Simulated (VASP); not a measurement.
# K3Na (Fm-3m) in VASP: single point with PBEsol

Aim: the single point of K3Na with PBEsol.

Everything below comes from runs of VASP 6.6.1. Logs are shortened: lines on timing, memory, paths and dates and some standing lists are left out, and cuts for length are marked.

## Step 1: The cell of the first run

It takes space group Fm-3m (No. 225, cubic). Conventional cell: a = 10.145 Å, b = 10.145 Å, c = 10.145 Å, α = 90.00°, β = 90.00°, γ = 90.00°. Within 5.8 Å of K (site symmetry -43m) lie 10 K at 4.39 to 5.07 Å and 4 Na at 4.39 Å. Within 5.8 Å of K (site symmetry m-3m) lie 8 K at 4.39 Å and 6 Na at 5.07 Å. Within 5.8 Å of Na (site symmetry m-3m) lie 14 K at 4.39 to 5.07 Å.

## Step 2: Single point, PBEsol

The input, INCAR:

```
ALGO = Normal
EDIFF = 1E-6
ENCUT = 500
GGA = PS
GGA_COMPAT = F
ISIF = 2
ISMEAR = 1
LASPH = T
LCHARG = F
LREAL = F
LWAVE = F
NBANDS = 25
NELM = 120
PREC = Accurate
SIGMA = 0.1
```

The input, KPOINTS:

```
k-points
0
Gamma
  4 4 4
```

The input, POSCAR:

```
K3Na
1.0
    7.1738660000      0.0000000000      0.0000000000
    3.5869330000      6.2127501993      0.0000000000
    3.5869330000      2.0709167331      5.8574370610
K Na
3 1
Direct
    0.2500000000      0.2500000000      0.2500000000
    0.7500000000      0.7500000000      0.7500000000
    0.5000000000      0.5000000000      0.5000000000
    0.0000000000      0.0000000000      0.0000000000
```

Potentials or basis: VASP PAW PBE potentials, release 64 (K_sv, Na_pv).

Launch:

```console
$ cat potpaw_PBE.64/K_sv/POTCAR potpaw_PBE.64/Na_pv/POTCAR > POTCAR
$ mpirun -np 1 vasp_std > vasp.out
```

OUTCAR:

```text
EDIFF = 1E-6
   ENCUT = 500
   GGA = PS
   ISIF = 2
   ISMEAR = 1
   LASPH = T
   LREAL = F
   NELM = 120
   PREC = Accurate

 ion  position               nearest neighbor table
   1  0.250  0.250  0.250-
   2  0.750  0.750  0.750-
   3  0.500  0.500  0.500-
   4  0.000  0.000  0.000-

  LATTYP: Found a face centered cubic cell.
 ALAT       =    10.1453785918

  Lattice vectors:

 A1 = (   7.1738660000,   0.0000000000,   0.0000000000)
 A2 = (   3.5869330000,   6.2127501993,   0.0000000000)
 A3 = (   3.5869330000,   2.0709167331,   5.8574370610)

Analysis of symmetry for initial positions (statically):
=====================================================================
 Subroutine PRICEL returns:
 Original cell was already a primitive cell.

 Routine SETGRP: Setting up the symmetry group for a
 face centered cubic supercell.

 Subroutine GETGRP returns: Found 48 space group operations
 (whereof 48 operations were pure point group operations)
 out of a pool of 48 trial point group operations.

The static configuration has the point symmetry O_h .

Analysis of symmetry for dynamics (positions and initial velocities):
=====================================================================
 Subroutine PRICEL returns:
 Original cell was already a primitive cell.

 Routine SETGRP: Setting up the symmetry group for a
 face centered cubic supercell.

 Subroutine GETGRP returns: Found 48 space group operations
 (whereof 48 operations were pure point group operations)
 out of a pool of 48 trial point group operations.

The dynamic configuration has the point symmetry O_h .

 Subroutine INISYM returns: Found 48 space group operations
 (whereof 48 operations are pure point group operations),
 and found     1 'primitive' translations

----------------------------------------------------------------------------------------

                                     Primitive cell

  volume of cell :     261.0627

  direct lattice vectors                    reciprocal lattice vectors
     7.173866000  0.000000000  0.000000000     0.139394853 -0.080479656 -0.056907711
     3.586933000  6.212750199  0.000000000     0.000000000  0.160959312 -0.056907711
     3.586933000  2.070916733  5.857437061     0.000000000  0.000000000  0.170723132

  length of vectors
     7.173866000  7.173866000  7.173866000     0.170723132  0.170723132  0.170723132

  position of ions in fractional coordinates (direct lattice)
     0.250000000  0.250000000  0.250000000
     0.750000000  0.750000000  0.750000000
     0.500000000  0.500000000  0.500000000
     0.000000000  0.000000000  0.000000000

  ion indices of the primitive-cell ions
   primitive index   ion index
                 1           1
                 2           2
                 3           3
                 4           4

----------------------------------------------------------------------------------------

 KPOINTS: k-points

Automatic generation of k-mesh.
 Grid dimensions read from file:
 generate k-points for:    4    4    4

 Generating k-lattice:

  Cartesian coordinates                     Fractional coordinates (reciprocal lattice)
     0.034848713 -0.020119914 -0.014226928     0.250000000  0.000000000  0.000000000
     0.000000000  0.040239828 -0.014226928     0.000000000  0.250000000  0.000000000
     0.000000000  0.000000000  0.042680783     0.000000000  0.000000000  0.250000000

  Length of vectors
     0.042680783  0.042680783  0.042680783

  Shift w.r.t. Gamma in fractional coordinates (k-lattice)
     0.000000000  0.000000000  0.000000000

 Subroutine IBZKPT returns following result:
 ===========================================

 Found      8 irreducible k-points:

 Following reciprocal coordinates:
            Coordinates               Weight
  0.000000  0.000000  0.000000      1.000000
  0.250000  0.000000  0.000000      8.000000
  0.500000  0.000000  0.000000      4.000000
  0.250000  0.250000  0.000000      6.000000
  0.500000  0.250000  0.000000     24.000000
 -0.250000  0.250000 -0.000000     12.000000
  0.500000  0.500000  0.000000      3.000000
 -0.250000  0.500000  0.250000      6.000000
   k-points           NKPTS =      8   k-points in BZ     NKDIM =      8   number of bands    NBANDS=     25
   number of dos      NEDOS =    301   number of ions     NIONS =      4
   total plane-waves  NPLWV = 157464
   dimension x,y,z NGX =    54 NGY =   54 NGZ =   54
   dimension x,y,z NGXF=   108 NGYF=  108 NGZF=  108
   ions per type =               3   1
   NGX,Y,Z   is equivalent  to a cutoff of  12.51, 12.51, 12.51 a.u.
   NGXF,Y,Z  is equivalent  to a cutoff of  25.03, 25.03, 25.03 a.u.
 SYSTEM =  unknown system
   PREC   = accura    normal or accurate (medium, high low for compatibility)
   ISTART =      0    job   : 0-new  1-cont  2-samecut
   ICHARG =      2    charge: 1-file 2-atom 10-const
   ISPIN  =      1    spin polarized calculation?
   LNONCOLLINEAR =      F non collinear calculations
   LSORBIT =      F    spin-orbit coupling
   LASPH  =      T    aspherical Exc in radial PAW
   ENCUT  =  500.0 eV  36.75 Ry    6.06 a.u.  13.08 13.08 13.08*2*pi/ulx,y,z
   NELM   =    120;   NELMIN=  2; NELMDL= -5     # of ELM steps
   EDIFF  = 0.1E-05   stopping-criterion for ELM
   LREAL  =      F    real-space projection
   EDIFFG = 0.1E-04   stopping-criterion for IOM
   NSW    =      0    number of steps for IOM
   IBRION =     -1    ionic relax: 0-MD 1-quasi-New 2-CG
   NFREE  =      0    steps in history (QN), initial steepest desc. (CG)
   ISIF   =      2    stress and relaxation
   ISYM   =      2    0-nonsym 1-usesym 2-fastsym
   POTIM  = 0.5000    time-step for ionic-motion
   TEBEG  =    0.0;   TEEND  =   0.0 temperature during run
   PSTRESS=    0.0 pullay stress
   NELECT =      34.0000    total number of electrons
   NUPDOWN=      -1.0000    fix difference up-down
   EMIN   =  10.00;   EMAX   =-10.00  energy-range for DOS
   EFERMI =   0.00;   METHOD = LEGACY
   ISMEAR =     1;   SIGMA  =   0.10  broadening in eV -4-tet -1-fermi 0-gaus
   EFERMI_NEDOS =   21; number of points for ismear=-14 and -15
   IALGO  =     38    algorithm
   IMIX   =      4    mixing-type and parameters
     AMIX     =   0.40;   BMIX     =  1.00
     AMIX_MAG =   1.60;   BMIX_MAG =  1.00
  volume/ion in A,a.u.               =      65.27       440.43
  Fermi-wavevector in a.u.,A,eV,Ry     =   0.829824  1.568141  9.369088  0.688609
  Thomas-Fermi vector in A             =   1.942437
   LORBIT       =      0    0 simple, 1 ext, 2 COOP (PROOUT), +10 PAW based schemes
   GGA     = PS    functional components
   LHFCALC =     F    Hartree Fock is set to
   AEXX    =    0.0000 exact exchange contribution
   IVDW    =     0    specifies the selected vdW correction
   LEPSILON=     F    determine dielectric tensor
   LRPA    =     F    only Hartree local field effects (RPA)
 non-spin polarized calculation
 Methfessel and Paxton  Order N= 1 SIGMA  =   0.10
  energy-cutoff  :      500.00
  volume of cell :      261.06
 maximum number of plane-waves:      6710
 NGX is ok and might be reduce to    54
   NGX = 27   NGY = 27   NGZ = 27

 number of electron      34.0000003 magnetization

 Free energy of the ion-electron system (eV)
  ---------------------------------------------------
  ext. energy  EPLUGINS =         0.00000000
  ---------------------------------------------------
  free energy    TOTEN  =        -4.72194850 eV

  energy without entropy =       -4.72263727  energy(sigma->0) =       -4.72217809

 E-fermi :  -0.1321     XC(G=0):  -5.7987

 val. band max:       -0.2885625621   @ k =  -0.2500   0.2500  -0.0000
 cond. band min:      -0.1026002575   @ k =  -0.2500   0.2500  -0.0000
 fundamental gap:      0.1859623046
 Fermi energy:        -0.1321310382

 k-point     1 :       0.0000    0.0000    0.0000
  band No.  band energies     occupation
      1     -32.1579      2.00000
      2     -32.0870      2.00000
      3     -32.0861      2.00000
      4     -25.1991      2.00000
      5     -25.1991      2.00000
      6     -25.1991      2.00000
[... 17 lines left out ...]
     24       1.8430     -0.00000
     25       2.4465      0.00000

 k-point     2 :       0.2500    0.0000    0.0000
  band No.  band energies     occupation
      1     -32.1577      2.00000
      2     -32.0870      2.00000
      3     -32.0863      2.00000
      4     -25.1991      2.00000
      5     -25.1991      2.00000
      6     -25.1991      2.00000
[... 17 lines left out ...]
     24       2.1649      0.00000
     25       2.6686      0.00000

 k-point     3 :       0.5000    0.0000    0.0000
  band No.  band energies     occupation
      1     -32.1576      2.00000
      2     -32.0867      2.00000
      3     -32.0866      2.00000
      4     -25.1991      2.00000
      5     -25.1991      2.00000
      6     -25.1991      2.00000
[... 17 lines left out ...]
     24       2.7949      0.00000
     25       2.7949      0.00000

 k-point     4 :       0.2500    0.2500    0.0000
  band No.  band energies     occupation
      1     -32.1577      2.00000
      2     -32.0870      2.00000
      3     -32.0863      2.00000
      4     -25.1991      2.00000
      5     -25.1991      2.00000
      6     -25.1991      2.00000
[... 17 lines left out ...]
     24       2.5951      0.00000
     25       3.5030      0.00000

 k-point     5 :       0.5000    0.2500    0.0000
  band No.  band energies     occupation
      1     -32.1576      2.00000
      2     -32.0868      2.00000
      3     -32.0866      2.00000
      4     -25.1991      2.00000
      5     -25.1991      2.00000
      6     -25.1991      2.00000
[... 17 lines left out ...]
     24       2.8948      0.00000
     25       2.9090      0.00000

 k-point     6 :      -0.2500    0.2500   -0.0000
  band No.  band energies     occupation
      1     -32.1576      2.00000
      2     -32.0868      2.00000
      3     -32.0865      2.00000
      4     -25.1991      2.00000
      5     -25.1991      2.00000
      6     -25.1991      2.00000
[... 17 lines left out ...]
     24       2.5234      0.00000
     25       3.1093      0.00000

 k-point     7 :       0.5000    0.5000    0.0000
  band No.  band energies     occupation
      1     -32.1576      2.00000
      2     -32.0869      2.00000
      3     -32.0865      2.00000
      4     -25.1991      2.00000
      5     -25.1991      2.00000
      6     -25.1991      2.00000
[... 17 lines left out ...]
     24       3.2612      0.00000
     25       3.3717      0.00000

 k-point     8 :      -0.2500    0.5000    0.2500
  band No.  band energies     occupation
      1     -32.1576      2.00000
      2     -32.0867      2.00000
      3     -32.0867      2.00000
      4     -25.1991      2.00000
      5     -25.1991      2.00000
      6     -25.1991      2.00000
[... 17 lines left out ...]
     24       3.3040      0.00000
     25       3.4829      0.00000

------------------------ aborting loop because EDIFF is reached ----------------------------------------

  FORCE on cell =-STRESS in cart. coord.  units (eV):
  Direction    XX          YY          ZZ          XY          YZ          ZX
  --------------------------------------------------------------------------------------
  -------------------------------------------------------------------------------------
  Total       -0.4544757     -0.4544757     -0.4544757     -0.0000000      0.0000000      0.0000000
  in kB       -2.7891792     -2.7891792     -2.7891792     -0.0000000      0.0000000      0.0000000
  external PRESSURE =      -2.7891792 kB  Pullay stress =       0.0000000 kB

 VOLUME and BASIS-vectors are now :
 -----------------------------------------------------------------------------
  energy-cutoff  :      500.00
  volume of cell :      261.06
      direct lattice vectors                 reciprocal lattice vectors
     7.173866000  0.000000000  0.000000000     0.139394853 -0.080479656 -0.056907711
     3.586933000  6.212750199  0.000000000     0.000000000  0.160959312 -0.056907711
     3.586933000  2.070916733  5.857437061     0.000000000  0.000000000  0.170723132

 POSITION                                       TOTAL-FORCE (eV/Angst)
 -----------------------------------------------------------------------------------
      3.58693      2.07092      1.46436         0.000000      0.000000      0.000000
     10.76080      6.21275      4.39308        -0.000000     -0.000000     -0.000000
      7.17387      4.14183      2.92872         0.000000      0.000000     -0.000000
      0.00000      0.00000      0.00000         0.000000      0.000000     -0.000000
 -----------------------------------------------------------------------------------
    total drift:                                0.000000      0.000000      0.000000

  FREE ENERGIE OF THE ION-ELECTRON SYSTEM (eV)
  ---------------------------------------------------
  free  energy   TOTEN  =        -4.7219485024 eV

  energy  without entropy=       -4.7226372685  energy(sigma->0) =       -4.72217809
```

Wall time 86 s (1 thread of Intel Xeon 8481C, shared host); peak memory 0.4 GiB.

Results:

```
Free energy            : -4.7219 eV
Pressure               : -0.3 GPa
Band gap on the k mesh : zero (bands 17 and 18 overlap by 1.73 eV)
```

Levels at points of the mesh, in eV from the Fermi level:
```
           k point  band 13  band 14  band 15  band 16  band 17  band 18  band 19  band 20  band 21  band 22
(0.00, 0.00, 0.00)   -15.48   -15.48   -15.48    -2.33     1.39     1.39     1.39     1.87     1.87     1.87
(0.50, 0.00, 0.00)   -15.49   -15.49   -15.49    -1.21    -1.08     1.17     1.17     1.61     1.61     1.90
(0.50, 0.50, 0.00)   -15.49   -15.49   -15.49    -0.86    -0.72     0.38     0.71     0.71     0.72     3.05
```

Caveat: the PAW data sets were made with another functional, which shifts forces and pressure a little.

The gap in the log of VASP goes by the Fermi energy; the results here count the filled bands.